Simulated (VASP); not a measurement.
# CsSrF3 (Pm-3m) in VASP: dielectric tensor with PBEsol

Aim: the dielectric tensor of CsSrF3 with PBEsol.

All numbers are computed with VASP 6.6.1; they aren't measurements. Logs are shortened: lines on timing, memory, paths and dates and some standing lists are left out, and cuts for length are marked.

## (1) The cell of the first run

Symmetry: Pm-3m, No. 221, cubic system. Conventional cell: a = 4.763 Å, b = 4.763 Å, c = 4.763 Å, α = 90.00°, β = 90.00°, γ = 90.00°. Cs (site symmetry m-3m) has 12 F at 3.37 Å and 8 Sr at 4.13 Å within 4.4 Å. Within 3.1 Å of Sr (site symmetry m-3m) lie 6 F at 2.38 Å. Within 3.1 Å of F (site symmetry 4/mmm) lie 2 Sr at 2.38 Å.

## (2) Dielectric tensor, PBEsol

File INCAR:

```
SYSTEM = CsSrF3
ALGO = Normal
EDIFF = 1E-8
ENCUT = 520
GGA = PS
ISIF = 2
ISMEAR = 0
LASPH = .TRUE.
LCHARG = .FALSE.
LEPSILON = .TRUE.
LREAL = .FALSE.
LWAVE = .FALSE.
NELM = 80
PREC = Accurate
SIGMA = 0.01
```

File KPOINTS:

```
k-points
0
G
  3 3 3
  0 0 0
```

File POSCAR:

```
CsSrF3
1.0
    4.7632470000      0.0000000000      0.0000000000
    0.0000000000      4.7632470000      0.0000000000
    0.0000000000      0.0000000000      4.7632470000
Cs Sr F
1 1 3
Direct
    0.0000000000      0.0000000000      0.0000000000
    0.5000000000      0.5000000000      0.5000000000
    0.0000000000      0.5000000000      0.5000000000
    0.5000000000      0.0000000000      0.5000000000
    0.5000000000      0.5000000000      0.0000000000
```

Potentials or basis: VASP PAW PBE potentials, release 64 (Cs_sv, Sr_sv, F).

Run with:

```
$ cat potpaw_PBE.64/Cs_sv/POTCAR potpaw_PBE.64/Sr_sv/POTCAR potpaw_PBE.64/F/POTCAR > POTCAR
$ mpirun -np 1 vasp_std > vasp.out
```

OUTCAR:

```text
SYSTEM = CsSrF3
   EDIFF = 1E-8
   ENCUT = 520
   GGA = PS
   ISIF = 2
   ISMEAR = 0
   LASPH = .TRUE.
   LEPSILON = .TRUE.
   LREAL = .FALSE.
   NELM = 80
   PREC = Accurate

 ion  position               nearest neighbor table
   1  0.000  0.000  0.000-   2 4.13   2 4.13   2 4.13   2 4.13   2 4.13   2 4.13   2 4.13   2 4.13

   2  0.500  0.500  0.500-   3 2.38   4 2.38   5 2.38   5 2.38   4 2.38   3 2.38   1 4.13   1 4.13
                             1 4.13   1 4.13   1 4.13   1 4.13   1 4.13   1 4.13
   3  0.000  0.500  0.500-   2 2.38   2 2.38
   4  0.500  0.000  0.500-   2 2.38   2 2.38
   5  0.500  0.500  0.000-   2 2.38   2 2.38

  LATTYP: Found a simple cubic cell.
 ALAT       =     4.7632470000

  Lattice vectors:

 A1 = (   4.7632470000,   0.0000000000,   0.0000000000)
 A2 = (   0.0000000000,   4.7632470000,   0.0000000000)
 A3 = (   0.0000000000,   0.0000000000,   4.7632470000)

Analysis of symmetry for initial positions (statically):
=====================================================================
 Subroutine PRICEL returns:
 Original cell was already a primitive cell.

 Routine SETGRP: Setting up the symmetry group for a
 simple cubic supercell.

 Subroutine GETGRP returns: Found 48 space group operations
 (whereof 48 operations were pure point group operations)
 out of a pool of 48 trial point group operations.

The static configuration has the point symmetry O_h .

Analysis of symmetry for dynamics (positions and initial velocities):
=====================================================================
 Subroutine PRICEL returns:
 Original cell was already a primitive cell.

 Routine SETGRP: Setting up the symmetry group for a
 simple cubic supercell.

 Subroutine GETGRP returns: Found 48 space group operations
 (whereof 48 operations were pure point group operations)
 out of a pool of 48 trial point group operations.

The dynamic configuration has the point symmetry O_h .

 Subroutine INISYM returns: Found 48 space group operations
 (whereof 48 operations are pure point group operations),
 and found     1 'primitive' translations

----------------------------------------------------------------------------------------

                                     Primitive cell

  volume of cell :     108.0710

  direct lattice vectors                    reciprocal lattice vectors
     4.763247000  0.000000000  0.000000000     0.209940824  0.000000000  0.000000000
     0.000000000  4.763247000  0.000000000     0.000000000  0.209940824  0.000000000
     0.000000000  0.000000000  4.763247000     0.000000000  0.000000000  0.209940824

  length of vectors
     4.763247000  4.763247000  4.763247000     0.209940824  0.209940824  0.209940824

  position of ions in fractional coordinates (direct lattice)
     0.000000000  0.000000000  0.000000000
     0.500000000  0.500000000  0.500000000
     0.000000000  0.500000000  0.500000000
     0.500000000  0.000000000  0.500000000
     0.500000000  0.500000000  0.000000000

  ion indices of the primitive-cell ions
   primitive index   ion index
                 1           1
                 2           2
                 3           3
                 4           4
                 5           5

----------------------------------------------------------------------------------------

 KPOINTS: k-points

Automatic generation of k-mesh.
 Grid dimensions read from file:
 generate k-points for:    3    3    3

 Generating k-lattice:

  Cartesian coordinates                     Fractional coordinates (reciprocal lattice)
     0.069980275  0.000000000  0.000000000     0.333333333  0.000000000  0.000000000
     0.000000000  0.069980275  0.000000000     0.000000000  0.333333333  0.000000000
     0.000000000  0.000000000  0.069980275     0.000000000  0.000000000  0.333333333

  Length of vectors
     0.069980275  0.069980275  0.069980275

  Shift w.r.t. Gamma in fractional coordinates (k-lattice)
     0.000000000  0.000000000  0.000000000

 Subroutine IBZKPT returns following result:
 ===========================================

 Found      4 irreducible k-points:

 Following reciprocal coordinates:
            Coordinates               Weight
  0.000000  0.000000  0.000000      1.000000
  0.333333  0.000000  0.000000      6.000000
  0.333333  0.333333  0.000000     12.000000
  0.333333  0.333333  0.333333      8.000000
   k-points           NKPTS =      4   k-points in BZ     NKDIM =      4   number of bands    NBANDS=     24
   number of dos      NEDOS =    301   number of ions     NIONS =      5
   total plane-waves  NPLWV =  46656
   dimension x,y,z NGX =    36 NGY =   36 NGZ =   36
   dimension x,y,z NGXF=    72 NGYF=   72 NGZF=   72
   ions per type =               1   1   3
   NGX,Y,Z   is equivalent  to a cutoff of  12.56, 12.56, 12.56 a.u.
   NGXF,Y,Z  is equivalent  to a cutoff of  25.13, 25.13, 25.13 a.u.
 SYSTEM =  CsSrF3
   PREC   = accura    normal or accurate (medium, high low for compatibility)
   ISTART =      0    job   : 0-new  1-cont  2-samecut
   ICHARG =      2    charge: 1-file 2-atom 10-const
   ISPIN  =      1    spin polarized calculation?
   LNONCOLLINEAR =      F non collinear calculations
   LSORBIT =      F    spin-orbit coupling
   LASPH  =      T    aspherical Exc in radial PAW
   ENCUT  =  520.0 eV  38.22 Ry    6.18 a.u.   8.86  8.86  8.86*2*pi/ulx,y,z
   NELM   =     80;   NELMIN=  2; NELMDL= -5     # of ELM steps
   EDIFF  = 0.1E-07   stopping-criterion for ELM
   LREAL  =      F    real-space projection
   EDIFFG = 0.1E-06   stopping-criterion for IOM
   NSW    =      0    number of steps for IOM
   IBRION =     -1    ionic relax: 0-MD 1-quasi-New 2-CG
   NFREE  =      0    steps in history (QN), initial steepest desc. (CG)
   ISIF   =      2    stress and relaxation
   ISYM   =      2    0-nonsym 1-usesym 2-fastsym
   POTIM  = 0.5000    time-step for ionic-motion
   TEBEG  =    0.0;   TEEND  =   0.0 temperature during run
   PSTRESS=    0.0 pullay stress
   NELECT =      40.0000    total number of electrons
   NUPDOWN=      -1.0000    fix difference up-down
   EMIN   =  10.00;   EMAX   =-10.00  energy-range for DOS
   EFERMI =   0.00;   METHOD = LEGACY
   ISMEAR =     0;   SIGMA  =   0.01  broadening in eV -4-tet -1-fermi 0-gaus
   EFERMI_NEDOS =   21; number of points for ismear=-14 and -15
   IALGO  =     38    algorithm
   IMIX   =      4    mixing-type and parameters
     AMIX     =   0.40;   BMIX     =  1.00
     AMIX_MAG =   1.60;   BMIX_MAG =  1.00
  volume/ion in A,a.u.               =      21.61       145.86
  Fermi-wavevector in a.u.,A,eV,Ry     =   1.175416  2.221215 18.797858  1.381604
  Thomas-Fermi vector in A             =   2.311797
   LORBIT       =      0    0 simple, 1 ext, 2 COOP (PROOUT), +10 PAW based schemes
   GGA     = PS    functional components
   LHFCALC =     F    Hartree Fock is set to
   AEXX    =    0.0000 exact exchange contribution
   IVDW    =     0    specifies the selected vdW correction
   LEPSILON=     T    determine dielectric tensor
   LRPA    =     F    only Hartree local field effects (RPA)
 non-spin polarized calculation
 Gauss-broadening in eV      SIGMA  =   0.01
  energy-cutoff  :      520.00
  volume of cell :      108.07
 maximum number of plane-waves:      2945
 NGX is ok and might be reduce to    36
   NGX = 17   NGY = 17   NGZ = 17

--------------------------------------- Ionic step        1  -------------------------------------------

 number of electron      39.9999960 magnetization

 E-fermi :  -2.1965     XC(G=0):  -8.7512

 val. band max:       -2.2786800671   @ k =   0.0000   0.0000   0.0000
 cond. band min:       3.9338260357   @ k =   0.0000   0.0000   0.0000
 fundamental gap:      6.2125061028
 Fermi energy:        -2.1964603327

 k-point     1 :       0.0000    0.0000    0.0000
  band No.  band energies     occupation
      1     -32.0806      2.00000
      2     -21.1517      2.00000
      3     -21.0935      2.00000
      4     -21.0935      2.00000
      5     -20.1482      2.00000
      6     -14.3809      2.00000
[... 16 lines left out ...]
     23       5.3808      0.00000
     24       6.3086      0.00000

 k-point     2 :       0.3333    0.0000    0.0000
  band No.  band energies     occupation
      1     -32.0728      2.00000
      2     -21.2607      2.00000
      3     -21.0970      2.00000
      4     -21.0918      2.00000
      5     -20.1822      2.00000
      6     -14.3724      2.00000
[... 16 lines left out ...]
     23       6.4536      0.00000
     24       6.8310      0.00000

 k-point     3 :       0.3333    0.3333    0.0000
  band No.  band energies     occupation
      1     -32.0650      2.00000
      2     -21.2474      2.00000
      3     -21.2377      2.00000
      4     -21.0894      2.00000
      5     -20.1997      2.00000
      6     -14.3648      2.00000
[... 16 lines left out ...]
     23       6.5977      0.00000
     24       7.1289      0.00000

 k-point     4 :       0.3333    0.3333    0.3333
  band No.  band energies     occupation
      1     -32.0572      2.00000
      2     -21.2385      2.00000
      3     -21.2359      2.00000
      4     -21.2359      2.00000
      5     -20.2004      2.00000
      6     -13.9229      2.00000
[... 16 lines left out ...]
     23       6.5127      0.00000
     24       7.0862      0.00000

  FORCE on cell =-STRESS in cart. coord.  units (eV):
  Direction    XX          YY          ZZ          XY          YZ          ZX
  --------------------------------------------------------------------------------------
  -------------------------------------------------------------------------------------
  Total       -0.3326916     -0.3326916     -0.3326916      0.0000000     -0.0000000     -0.0000000
  in kB       -4.9322277     -4.9322277     -4.9322277      0.0000000     -0.0000000     -0.0000000
  external PRESSURE =      -4.9322277 kB  Pullay stress =       0.0000000 kB

 VOLUME and BASIS-vectors are now :
 -----------------------------------------------------------------------------
  energy-cutoff  :      520.00
  volume of cell :      108.07
      direct lattice vectors                 reciprocal lattice vectors
     4.763247000  0.000000000  0.000000000     0.209940824  0.000000000  0.000000000
     0.000000000  4.763247000  0.000000000     0.000000000  0.209940824  0.000000000
     0.000000000  0.000000000  4.763247000     0.000000000  0.000000000  0.209940824

 POSITION                                       TOTAL-FORCE (eV/Angst)
 -----------------------------------------------------------------------------------
      0.00000      0.00000      0.00000         0.000000      0.000000      0.000000
      2.38162      2.38162      2.38162         0.000000      0.000000      0.000000
      0.00000      2.38162      2.38162         0.000000      0.000000      0.000000
      2.38162      0.00000      2.38162         0.000000      0.000000      0.000000
      2.38162      2.38162      0.00000         0.000000      0.000000      0.000000
 -----------------------------------------------------------------------------------
    total drift:                                0.000000      0.000000      0.000000

  FREE ENERGIE OF THE ION-ELECTRON SYSTEM (eV)
  ---------------------------------------------------
  free  energy   TOTEN  =       -25.6999131250 eV

  energy  without entropy=      -25.6999131250  energy(sigma->0) =      -25.69991313

 HEAD OF MICROSCOPIC STATIC DIELECTRIC TENSOR (INDEPENDENT PARTICLE, excluding Hartree and local field effects)
 ------------------------------------------------------
           2.428548    -0.000000     0.000000
           0.000000     2.428548     0.000000
          -0.000000    -0.000000     2.428548
 ------------------------------------------------------

 Free energy of the ion-electron system (eV)
  ---------------------------------------------------
  ---------------------------------------------------
  free energy    TOTEN  =        -0.41859909 eV

  energy without entropy =       -0.41859909

------------------------ aborting loop because EDIFF is reached ----------------------------------------

--------------------------------------- Ionic step        2  -------------------------------------------

------------------------ aborting loop because EDIFF is reached ----------------------------------------

--------------------------------------- Ionic step        3  -------------------------------------------

 Free energy of the ion-electron system (eV)
  ---------------------------------------------------
  ---------------------------------------------------
  free energy    TOTEN  =        -0.41859913 eV

  energy without entropy =       -0.41859913

------------------------ aborting loop because EDIFF is reached ----------------------------------------

 PIEZOELECTRIC TENSOR FIELD DIRECTION 3  (e Angst)
 -----------------------------------------------------------------------------
     0.00086  0.00000 -0.00000           ( -0.00002  0.00000 -0.00000)
     0.00000  0.00086  0.00000           (  0.00000 -0.00002  0.00000)
     0.00000 -0.00000 -0.00379           ( -0.00000  0.00000 -0.00002)

 PIEZOELECTRIC TENSOR FIELD DIRECTION 3  (C/m^2)
 -----------------------------------------------------------------------------
     0.00013  0.00000 -0.00000
     0.00000  0.00013  0.00000
     0.00000 -0.00000 -0.00056

 MACROSCOPIC STATIC DIELECTRIC TENSOR (including local field effects in DFT)
 ------------------------------------------------------
           2.277987    -0.000000     0.000000
          -0.000000     2.277987     0.000000
          -0.000000    -0.000000     2.277987
 ------------------------------------------------------

 PIEZOELECTRIC TENSOR (including local field effects)  for field in x, y, z        (e  Angst)
          XX          YY          ZZ          XY          YZ          ZX
  --------------------------------------------------------------------------------
  x     0.00000     0.00000     0.00000     0.00000     0.00000     0.00000
  y     0.00000     0.00000     0.00000     0.00000     0.00000     0.00000
  z     0.00000     0.00000     0.00000     0.00000     0.00000     0.00000

 PIEZOELECTRIC TENSOR (including local field effects)  for field in x, y, z        (C/m^2)
          XX          YY          ZZ          XY          YZ          ZX
  --------------------------------------------------------------------------------
  x     0.00000     0.00000     0.00000     0.00000     0.00000     0.00000
  y     0.00000     0.00000     0.00000     0.00000     0.00000     0.00000
  z     0.00000     0.00000     0.00000     0.00000     0.00000     0.00000

 BORN EFFECTIVE CHARGES (including local field effects) (in |e|, cummulative output)
 ---------------------------------------------------------------------------------
 ion    1
    1     1.30202    -0.00000     0.00000
    2     0.00000     1.30202    -0.00000
    3    -0.00000    -0.00000     1.30202
 ion    2
    1     2.44271    -0.00000     0.00000
    2    -0.00000     2.44271     0.00000
    3     0.00000     0.00000     2.44271
 ion    3
    1    -1.70834     0.00000     0.00000
    2    -0.00000    -1.01819     0.00000
    3     0.00000     0.00000    -1.01819
 ion    4
    1    -1.01819     0.00000    -0.00000
    2     0.00000    -1.70834     0.00000
    3     0.00000     0.00000    -1.01819
 ion    5
    1    -1.01819     0.00000     0.00000
    2     0.00000    -1.01819     0.00000
    3     0.00000    -0.00000    -1.70834
```

Wall time 93 s (1 thread of Intel Xeon 6975P-C (Granite Rapids), shared host); peak memory 0.24 GiB.

Results:

* Band gap on the k mesh: 6.21 eV, direct
* Electronic dielectric tensor (diagonal): 2.28
* Born charges (mean of the diagonal): Cs +1.30; Sr +2.44; F -1.25 e

Levels at points of the mesh, in eV from the valence-band top:
| k point | band 18 | band 19 | band 20 | band 21 | band 22 | band 23 |
| --- | --- | --- | --- | --- | --- | --- |
| (0.00, 0.00, 0.00) | 0.00 | 0.00 | 0.00 | 6.21 | 7.66 | 7.66 |

Electronic dielectric tensor:
```
2.28 0.00 0.00
0.00 2.28 0.00
0.00 0.00 2.28
```

Born effective charge tensors (e):
atom 1, Cs
```
1.30 0.00 0.00
0.00 1.30 0.00
0.00 0.00 1.30
```
atom 2, Sr
```
2.44 0.00 0.00
0.00 2.44 0.00
0.00 0.00 2.44
```
atom 3, F
```
-1.71  0.00  0.00
 0.00 -1.02  0.00
 0.00  0.00 -1.02
```
atom 4, F
```
-1.02  0.00  0.00
 0.00 -1.71  0.00
 0.00  0.00 -1.02
```
atom 5, F
```
-1.02  0.00  0.00
 0.00 -1.02  0.00
 0.00  0.00 -1.71
```

Caveat: the k points lie up to 0.44 Å⁻¹ apart; the PAW data sets were made with another functional, which shifts forces and pressure a little; spin-orbit coupling is left out, which moves the levels of the heavy elements.
